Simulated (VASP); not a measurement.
# LuSe (Fm-3m) in VASP: a series of runs

LuSe is run at these levels: PBEsol; tasks: single point, relaxation of cell and atoms.

Program: VASP 6.6.1. These are calculated values, not measurements. Logs are shortened: lines on timing, memory, paths and dates and some standing lists are left out, and cuts for length are marked.

## (1) The cell of the first run

It takes space group Fm-3m (No. 225, cubic). Conventional cell: a = 5.533 Å, b = 5.533 Å, c = 5.533 Å, α = 90.00°, β = 90.00°, γ = 90.00°. Lu (site symmetry m-3m) has 6 Se at 2.77 Å within 3.6 Å. Se (site symmetry m-3m) has 6 Lu at 2.77 Å within 3.6 Å.

## (2) Single point, PBEsol

Input file INCAR:

```
SYSTEM = LuSe
  PREC = Accurate
  ENCUT = 520
  EDIFF = 1E-6
  ISMEAR = -1
  SIGMA = 0.08
  LREAL = .False.
  LASPH = .True.
  NELM = 60
  ALGO = Normal
  ISIF = 2
  LWAVE = .False.
  LCHARG = .True.
  GGA = PS
  LELF = .True.
  LVHAR = .True.
  NBANDS = 22
```

Input file KPOINTS:

```
Automatic mesh
0
Gamma
  14 14 14
  0 0 0
```

Input file POSCAR:

```
LuSe
1.0
    0.0000000000      2.7666884115      2.7666884115
    2.7666884115      0.0000000000      2.7666884115
    2.7666884115      2.7666884115      0.0000000000
Lu Se
1 1
Direct
    0.0000000000      0.0000000000      0.0000000000
    0.5000000000      0.5000000000      0.5000000000
```

Potentials or basis: VASP PAW PBE potentials, release 64 (Lu, Se).

The run is started by

```console
> cat potpaw_PBE.64/Lu/POTCAR potpaw_PBE.64/Se/POTCAR > POTCAR
> mpirun -np 1 vasp_std > vasp.out
```

OUTCAR:

```text
SYSTEM = LuSe
   PREC = Accurate
   ENCUT = 520
   EDIFF = 1E-6
   ISMEAR = -1
   LREAL = .False.
   LASPH = .True.
   NELM = 60
   ISIF = 2
   GGA = PS

 ion  position               nearest neighbor table
   1  0.000  0.000  0.000-   2 2.77   2 2.77   2 2.77   2 2.77   2 2.77   2 2.77
   2  0.500  0.500  0.500-   1 2.77   1 2.77   1 2.77   1 2.77   1 2.77   1 2.77

  LATTYP: Found a face centered cubic cell.
 ALAT       =     5.5333768230

  Lattice vectors:

 A1 = (   0.0000000000,   2.7666884115,   2.7666884115)
 A2 = (   2.7666884115,   0.0000000000,   2.7666884115)
 A3 = (   2.7666884115,   2.7666884115,   0.0000000000)

Analysis of symmetry for initial positions (statically):
=====================================================================
 Subroutine PRICEL returns:
 Original cell was already a primitive cell.

 Routine SETGRP: Setting up the symmetry group for a
 face centered cubic supercell.

 Subroutine GETGRP returns: Found 48 space group operations
 (whereof 48 operations were pure point group operations)
 out of a pool of 48 trial point group operations.

The static configuration has the point symmetry O_h .

Analysis of symmetry for dynamics (positions and initial velocities):
=====================================================================
 Subroutine PRICEL returns:
 Original cell was already a primitive cell.

 Routine SETGRP: Setting up the symmetry group for a
 face centered cubic supercell.

 Subroutine GETGRP returns: Found 48 space group operations
 (whereof 48 operations were pure point group operations)
 out of a pool of 48 trial point group operations.

The dynamic configuration has the point symmetry O_h .

 Subroutine INISYM returns: Found 48 space group operations
 (whereof 48 operations are pure point group operations),
 and found     1 'primitive' translations

----------------------------------------------------------------------------------------

                                     Primitive cell

  volume of cell :      42.3556

  direct lattice vectors                    reciprocal lattice vectors
     0.000000000  2.766688412  2.766688412    -0.180721471  0.180721471  0.180721471
     2.766688412  0.000000000  2.766688412     0.180721471 -0.180721471  0.180721471
     2.766688412  2.766688412  0.000000000     0.180721471  0.180721471 -0.180721471

  length of vectors
     3.912688274  3.912688274  3.912688274     0.313018770  0.313018770  0.313018770

  position of ions in fractional coordinates (direct lattice)
     0.000000000  0.000000000  0.000000000
     0.500000000  0.500000000  0.500000000

  ion indices of the primitive-cell ions
   primitive index   ion index
                 1           1
                 2           2

----------------------------------------------------------------------------------------

 KPOINTS: Automatic mesh

Automatic generation of k-mesh.
 Grid dimensions read from file:
 generate k-points for:   14   14   14

 Generating k-lattice:

  Cartesian coordinates                     Fractional coordinates (reciprocal lattice)
    -0.012908677  0.012908677  0.012908677     0.071428571  0.000000000  0.000000000
     0.012908677 -0.012908677  0.012908677     0.000000000  0.071428571  0.000000000
     0.012908677  0.012908677 -0.012908677     0.000000000  0.000000000  0.071428571

  Length of vectors
     0.022358484  0.022358484  0.022358484

  Shift w.r.t. Gamma in fractional coordinates (k-lattice)
     0.000000000  0.000000000  0.000000000

 Subroutine IBZKPT returns following result:
 ===========================================

 Found    104 irreducible k-points:

 Following reciprocal coordinates:
            Coordinates               Weight
  0.000000  0.000000  0.000000      1.000000
  0.071429  0.000000  0.000000      8.000000
  0.142857  0.000000  0.000000      8.000000
  0.214286  0.000000  0.000000      8.000000
  0.285714  0.000000  0.000000      8.000000
  0.357143  0.000000  0.000000      8.000000
[... 16 lines left out ...]
  0.214286  0.142857  0.000000     24.000000
  0.285714  0.142857  0.000000     24.000000
 [... further k-points ...]
   k-points           NKPTS =    104   k-points in BZ     NKDIM =    104   number of bands    NBANDS=     22
   number of dos      NEDOS =    301   number of ions     NIONS =      2
   total plane-waves  NPLWV =  27000
   dimension x,y,z NGX =    30 NGY =   30 NGZ =   30
   dimension x,y,z NGXF=    60 NGYF=   60 NGZF=   60
   ions per type =               1   1
   NGX,Y,Z   is equivalent  to a cutoff of  12.75, 12.75, 12.75 a.u.
   NGXF,Y,Z  is equivalent  to a cutoff of  25.49, 25.49, 25.49 a.u.
 SYSTEM =  LuSe
   PREC   = accura    normal or accurate (medium, high low for compatibility)
   ISTART =      0    job   : 0-new  1-cont  2-samecut
   ICHARG =      2    charge: 1-file 2-atom 10-const
   ISPIN  =      1    spin polarized calculation?
   LNONCOLLINEAR =      F non collinear calculations
   LSORBIT =      F    spin-orbit coupling
   LASPH  =      T    aspherical Exc in radial PAW
   ENCUT  =  520.0 eV  38.22 Ry    6.18 a.u.   7.28  7.28  7.28*2*pi/ulx,y,z
   NELM   =     60;   NELMIN=  2; NELMDL= -5     # of ELM steps
   EDIFF  = 0.1E-05   stopping-criterion for ELM
   LREAL  =      F    real-space projection
   EDIFFG = 0.1E-04   stopping-criterion for IOM
   NSW    =      0    number of steps for IOM
   IBRION =     -1    ionic relax: 0-MD 1-quasi-New 2-CG
   NFREE  =      0    steps in history (QN), initial steepest desc. (CG)
   ISIF   =      2    stress and relaxation
   ISYM   =      2    0-nonsym 1-usesym 2-fastsym
   POTIM  = 0.5000    time-step for ionic-motion
   TEBEG  =    0.0;   TEEND  =   0.0 temperature during run
   PSTRESS=    0.0 pullay stress
   NELECT =      31.0000    total number of electrons
   NUPDOWN=      -1.0000    fix difference up-down
   EMIN   =  10.00;   EMAX   =-10.00  energy-range for DOS
   EFERMI =   0.00;   METHOD = LEGACY
   ISMEAR =    -1;   SIGMA  =   0.08  broadening in eV -4-tet -1-fermi 0-gaus
   EFERMI_NEDOS =   21; number of points for ismear=-14 and -15
   IALGO  =     38    algorithm
   IMIX   =      4    mixing-type and parameters
     AMIX     =   0.40;   BMIX     =  1.00
     AMIX_MAG =   1.60;   BMIX_MAG =  1.00
  volume/ion in A,a.u.               =      21.18       142.91
  Fermi-wavevector in a.u.,A,eV,Ry     =   1.475339  2.787986 29.614782  2.176625
  Thomas-Fermi vector in A             =   2.590000
   LORBIT       =      0    0 simple, 1 ext, 2 COOP (PROOUT), +10 PAW based schemes
   GGA     = PS    functional components
   LHFCALC =     F    Hartree Fock is set to
   AEXX    =    0.0000 exact exchange contribution
   IVDW    =     0    specifies the selected vdW correction
   LEPSILON=     F    determine dielectric tensor
   LRPA    =     F    only Hartree local field effects (RPA)
 non-spin polarized calculation
  energy-cutoff  :      520.00
  volume of cell :       42.36
 maximum number of plane-waves:      1158
 NGX is ok and might be reduce to    30
   NGX = 15   NGY = 15   NGZ = 15

 number of electron      30.9999992 magnetization

 Free energy of the ion-electron system (eV)
  ---------------------------------------------------
  ext. energy  EPLUGINS =         0.00000000
  ---------------------------------------------------
  free energy    TOTEN  =       -12.03777692 eV

  energy without entropy =      -12.01784649  energy(sigma->0) =      -12.02781170

 E-fermi :   5.8836     XC(G=0): -11.3652

 val. band max:        5.8430882023   @ k =  -0.0714   0.0714   0.0000
 cond. band min:       5.8900737214   @ k =   0.3571   0.1429   0.0714
 fundamental gap:      0.0469855191
 Fermi energy:         5.8835520934

 k-point     1 :       0.0000    0.0000    0.0000
  band No.  band energies     occupation
      1     -51.3684      2.00000
      2     -22.0409      2.00000
      3     -22.0409      2.00000
      4     -22.0409      2.00000
      5     -10.0610      2.00000
      6      -0.2834      2.00000
[... 14 lines left out ...]
     21       6.5764      0.00035
     22      12.4325      0.00000

 k-point     2 :       0.0714    0.0000    0.0000
  band No.  band energies     occupation
      1     -51.3682      2.00000
      2     -22.0521      2.00000
      3     -22.0417      2.00000
      4     -22.0417      2.00000
      5     -10.0034      2.00000
      6      -0.2952      2.00000
[... 14 lines left out ...]
     21       6.8619      0.00001
     22      12.6818      0.00000

 k-point     3 :       0.1429    0.0000    0.0000
  band No.  band energies     occupation
      1     -51.3674      2.00000
      2     -22.0830      2.00000
      3     -22.0440      2.00000
      4     -22.0440      2.00000
      5      -9.8380      2.00000
      6      -0.3389      2.00000
[... 14 lines left out ...]
     21       7.8331      0.00000
     22      13.3461      0.00000

 k-point     4 :       0.2143    0.0000    0.0000
  band No.  band energies     occupation
      1     -51.3662      2.00000
      2     -22.1270      2.00000
      3     -22.0472      2.00000
      4     -22.0472      2.00000
      5      -9.5862      2.00000
      6      -0.4625      2.00000
[... 14 lines left out ...]
     21       9.0047      0.00000
     22      13.8658      0.00000

 k-point     5 :       0.2857    0.0000    0.0000
  band No.  band energies     occupation
      1     -51.3649      2.00000
      2     -22.1750      2.00000
      3     -22.0507      2.00000
      4     -22.0507      2.00000
      5      -9.2851      2.00000
      6      -0.8251      2.00000
[... 417 lines left out ...]
 k-point    22 :       0.1429    0.1429    0.0000
  band No.  band energies     occupation
      1     -51.3670      2.00000
      2     -22.0787      2.00000
      3     -22.0535      2.00000
      4     -22.0535      2.00000
      5      -9.7844      2.00000
      6      -0.3440      2.00000
[... 14 lines left out ...]
     21       9.4951      0.00000
     22      13.6440      0.00000

 k-point    23 :       0.2143    0.1429    0.0000
  band No.  band energies     occupation
      1     -51.3661      2.00000
      2     -22.1064      2.00000
      3     -22.0594      2.00000
      4     -22.0567      2.00000
      5      -9.6221      2.00000
      6      -0.4150      2.00000
[... 14 lines left out ...]
     21      10.5895      0.00000
     22      14.2614      0.00000

 k-point    24 :       0.2857    0.1429    0.0000
  band No.  band energies     occupation
      1     -51.3650      2.00000
      2     -22.1453      2.00000
      3     -22.0644      2.00000
      4     -22.0600      2.00000
      5      -9.3971      2.00000
      6      -0.6035      2.00000
[... 14 lines left out ...]
     21      11.4224      0.00000
     22      13.6081      0.00000

 [... further k-points ...]

------------------------ aborting loop because EDIFF is reached ----------------------------------------

  FORCE on cell =-STRESS in cart. coord.  units (eV):
  Direction    XX          YY          ZZ          XY          YZ          ZX
  --------------------------------------------------------------------------------------
  -------------------------------------------------------------------------------------
  Total        0.3712954      0.3712954      0.3712954      0.0000000      0.0000000     -0.0000000
  in kB       14.0449253     14.0449253     14.0449253      0.0000000      0.0000000     -0.0000000
  external PRESSURE =      14.0449253 kB  Pullay stress =       0.0000000 kB

 VOLUME and BASIS-vectors are now :
 -----------------------------------------------------------------------------
  energy-cutoff  :      520.00
  volume of cell :       42.36
      direct lattice vectors                 reciprocal lattice vectors
     0.000000000  2.766688412  2.766688412    -0.180721471  0.180721471  0.180721471
     2.766688412  0.000000000  2.766688412     0.180721471 -0.180721471  0.180721471
     2.766688412  2.766688412  0.000000000     0.180721471  0.180721471 -0.180721471

 POSITION                                       TOTAL-FORCE (eV/Angst)
 -----------------------------------------------------------------------------------
      0.00000      0.00000      0.00000         0.000000      0.000000      0.000000
      2.76669      2.76669      2.76669        -0.000000     -0.000000      0.000000
 -----------------------------------------------------------------------------------
    total drift:                               -0.000000      0.000000      0.000000

  FREE ENERGIE OF THE ION-ELECTRON SYSTEM (eV)
  ---------------------------------------------------
  free  energy   TOTEN  =       -12.0377769174 eV

  energy  without entropy=      -12.0178464914  energy(sigma->0) =      -12.02781170
```

It took 2.9 min on 1 thread of Intel Xeon 8259CL, shared host; peak memory 0.26 GiB.

Results:

- Free energy: -12.0378 eV
- Pressure: 1.4 GPa
- Band gap on the k mesh: zero (an odd number of electrons rules out a gap without spin polarisation)

Caveat: the PAW data sets were made with another functional, which shifts forces and pressure a little; spin-orbit coupling is left out, which moves the levels of the heavy elements.

## (3) Single point, PBEsol

This run uses another cell than the first one, of 21.40 Å³/atom.

Input file INCAR:

```
SYSTEM = LuSe
ALGO = Normal
EDIFF = 1E-7
ENCUT = 520
GGA = PS
ISIF = 2
ISMEAR = -1
LASPH = .True.
LCHARG = .True.
LELF = .True.
LREAL = .False.
LVHAR = .True.
LWAVE = .False.
NBANDS = 22
NELM = 100
PREC = Accurate
SIGMA = 0.08
```

Input file KPOINTS:

```
k-points
0
Gamma
  14 14 14
  0 0 0
```

Input file POSCAR:

```
LuSe
1.0
    0.0000000000      2.7764727497      2.7764727497
    2.7764727497      0.0000000000      2.7764727497
    2.7764727497      2.7764727497      0.0000000000
Lu Se
1 1
Direct
    0.0000000000      0.0000000000      0.0000000000
    0.5000000000      0.5000000000      0.5000000000
```

Potentials or basis: VASP PAW PBE potentials, release 64 (Lu, Se).

The run is started by

```console
> cat potpaw_PBE.64/Lu/POTCAR potpaw_PBE.64/Se/POTCAR > POTCAR
> mpirun -np 1 vasp_std > vasp.out
```

It took 3 min on 1 thread of Intel Xeon 8259CL, shared host; peak memory 0.26 GiB.

Results (log left out):

| Quantity | Value |
| --- | --- |
| Free energy | -12.0405 eV |
| Pressure | 0.4 GPa |
| Band gap on the k mesh | zero (an odd number of electrons rules out a gap without spin polarisation) |

Levels at points of the mesh, in eV from the Fermi level:
| k point | band 13 | band 14 | band 15 | band 16 | band 17 | band 18 | band 19 | band 20 |
| --- | --- | --- | --- | --- | --- | --- | --- | --- |
| (0.00, 0.00, 0.00) | -2.89 | -2.89 | -2.89 | -0.24 | -0.24 | -0.24 | 0.36 | 0.69 |
| (0.50, 0.00, 0.00) | -6.00 | -5.19 | -5.19 | 1.62 | 2.64 | 2.75 | 2.75 | 5.61 |
| (0.50, 0.50, 0.00) | -6.00 | -4.02 | -4.02 | -2.45 | 1.18 | 1.99 | 3.84 | 3.84 |

Caveat: the PAW data sets were made with another functional, which shifts forces and pressure a little; spin-orbit coupling is left out, which moves the levels of the heavy elements.

## (4) Relaxation of cell and atoms, PBEsol, target pressure 1 GPa, at which the enthalpy is minimised

This run uses another cell than the first one, of 21.40 Å³/atom.

Input file INCAR:

```
SYSTEM = LuSe
  PREC = Accurate
  ENCUT = 600
  EDIFF = 1E-6
  ISMEAR = -1
  SIGMA = 0.08
  LREAL = .False.
  LASPH = .True.
  NELM = 100
  ALGO = Normal
  ISIF = 3
  LWAVE = .False.
  LCHARG = .False.
  GGA = PS
  IBRION = 2
  NSW = 100
  EDIFFG = -0.002
  PSTRESS = 10.0
```

Input file KPOINTS:

```
regular mesh
0
Gamma
  14 14 14
  0 0 0
```

POSCAR is that of step 3.

The run is started by

```console
> cat potpaw_PBE.64/Lu/POTCAR potpaw_PBE.64/Se/POTCAR > POTCAR
> mpirun -np 1 vasp_std > vasp.out
```

Run time: 27 min. Hardware: 1 thread of Intel Xeon 8259CL, shared host; peak memory 0.29 GiB.

It converged, with:

| Quantity | Value |
| --- | --- |
| Free energy | -12.0400 eV |
| Relaxed volume | 21.27 Å³/atom |
| Relaxed cell | a = 3.919 Å, b = 3.919 Å, c = 3.919 Å, α = 60.00°, β = 60.00°, γ = 60.00° |
| Space group after relaxing (to 0.1 Å) | Fm-3m (No. 225) |
| Energy change on relaxing (the run minimises the enthalpy) | +0.6 meV/atom |
| Ionic steps | 16 |
| Pressure after relaxing | 1.0 GPa |
| Band gap on the k mesh | zero (an odd number of electrons rules out a gap without spin polarisation) |

The path:
```tsv
step	energy change (eV)	largest force (eV/Å)	pressure (GPa)	volume (Å³)
1	0.0000	0.0000	0.42	42.81
2	0.0030	0.0000	1.49	42.33
3	0.0010	0.0000	1.05	42.57
4	0.0009	0.0000	0.97	42.59
5	0.0010	0.0000	0.88	42.58
6	0.0010	0.0000	0.90	42.58
7	0.0011	0.0000	0.96	42.56
8	0.0011	0.0000	0.93	42.56
9	0.0012	0.0000	1.02	42.54
10	0.0012	0.0000	0.95	42.55
11	0.0012	0.0000	1.13	42.54
12	0.0012	0.0000	0.95	42.55
13	0.0012	0.0000	1.08	42.54
14	0.0012	0.0000	0.95	42.55
15	0.0012	0.0000	1.12	42.55
16	0.0012	0.0000	0.99	42.55
```

Final structure:
```
Lu Se
1.0
     0.00000    2.77087    2.77087
     2.77087    0.00000    2.77087
     2.77087    2.77087    0.00000
Lu Se
1 1
Direct
  0.00000 0.00000 0.00000
  0.50000 0.50000 0.50000
```

Levels at points of the mesh, in eV from the Fermi level:
```csv
k point,band 14,band 15,band 16,band 17,band 18,band 19
"(0.00, 0.00, 0.00)",-2.88,-2.88,-0.25,-0.25,-0.25,0.41
"(0.50, 0.00, 0.00)",-5.21,-5.21,1.64,2.66,2.77,2.77
"(0.50, 0.50, 0.00)",-4.02,-4.02,-2.47,1.21,2.00,3.86
```

Caveat: the cell is relaxed towards a set pressure, so the run minimises the enthalpy, not the energy; the PAW data sets were made with another functional, which shifts forces and pressure a little; spin-orbit coupling is left out, which moves the levels of the heavy elements.

## (5) The runs side by side

```tsv
task	cell	cutoff (eV)	gap on the mesh (eV)	pressure (GPa)
single point	a = 3.913 Å, angles 60.0°, 2 atoms	520	none	1.4
single point	a = 3.927 Å, angles 60.0°, 2 atoms	520	none	0.4
relaxation of cell and atoms	relaxed to 1 GPa from a = 3.927 Å, angles 60.0°, 2 atoms	600	none	1.0
```

Alike in all rows: level PBEsol; potentials or basis VASP PAW PBE potentials, release 64 (Lu, Se); no spin polarisation; k mesh 14 × 14 × 14; smearing fermi-dirac 0.08 eV.

Caveats: the PAW data sets were made with another functional, which shifts forces and pressure a little; spin-orbit coupling is left out, which moves the levels of the heavy elements; the cell is relaxed towards a set pressure, so the run minimises the enthalpy, not the energy (at least some runs).

Total energies depend on the potentials used, so only differences within one code and one set of settings carry meaning.

The gap in the log of VASP goes by the Fermi energy; the results here count the filled bands.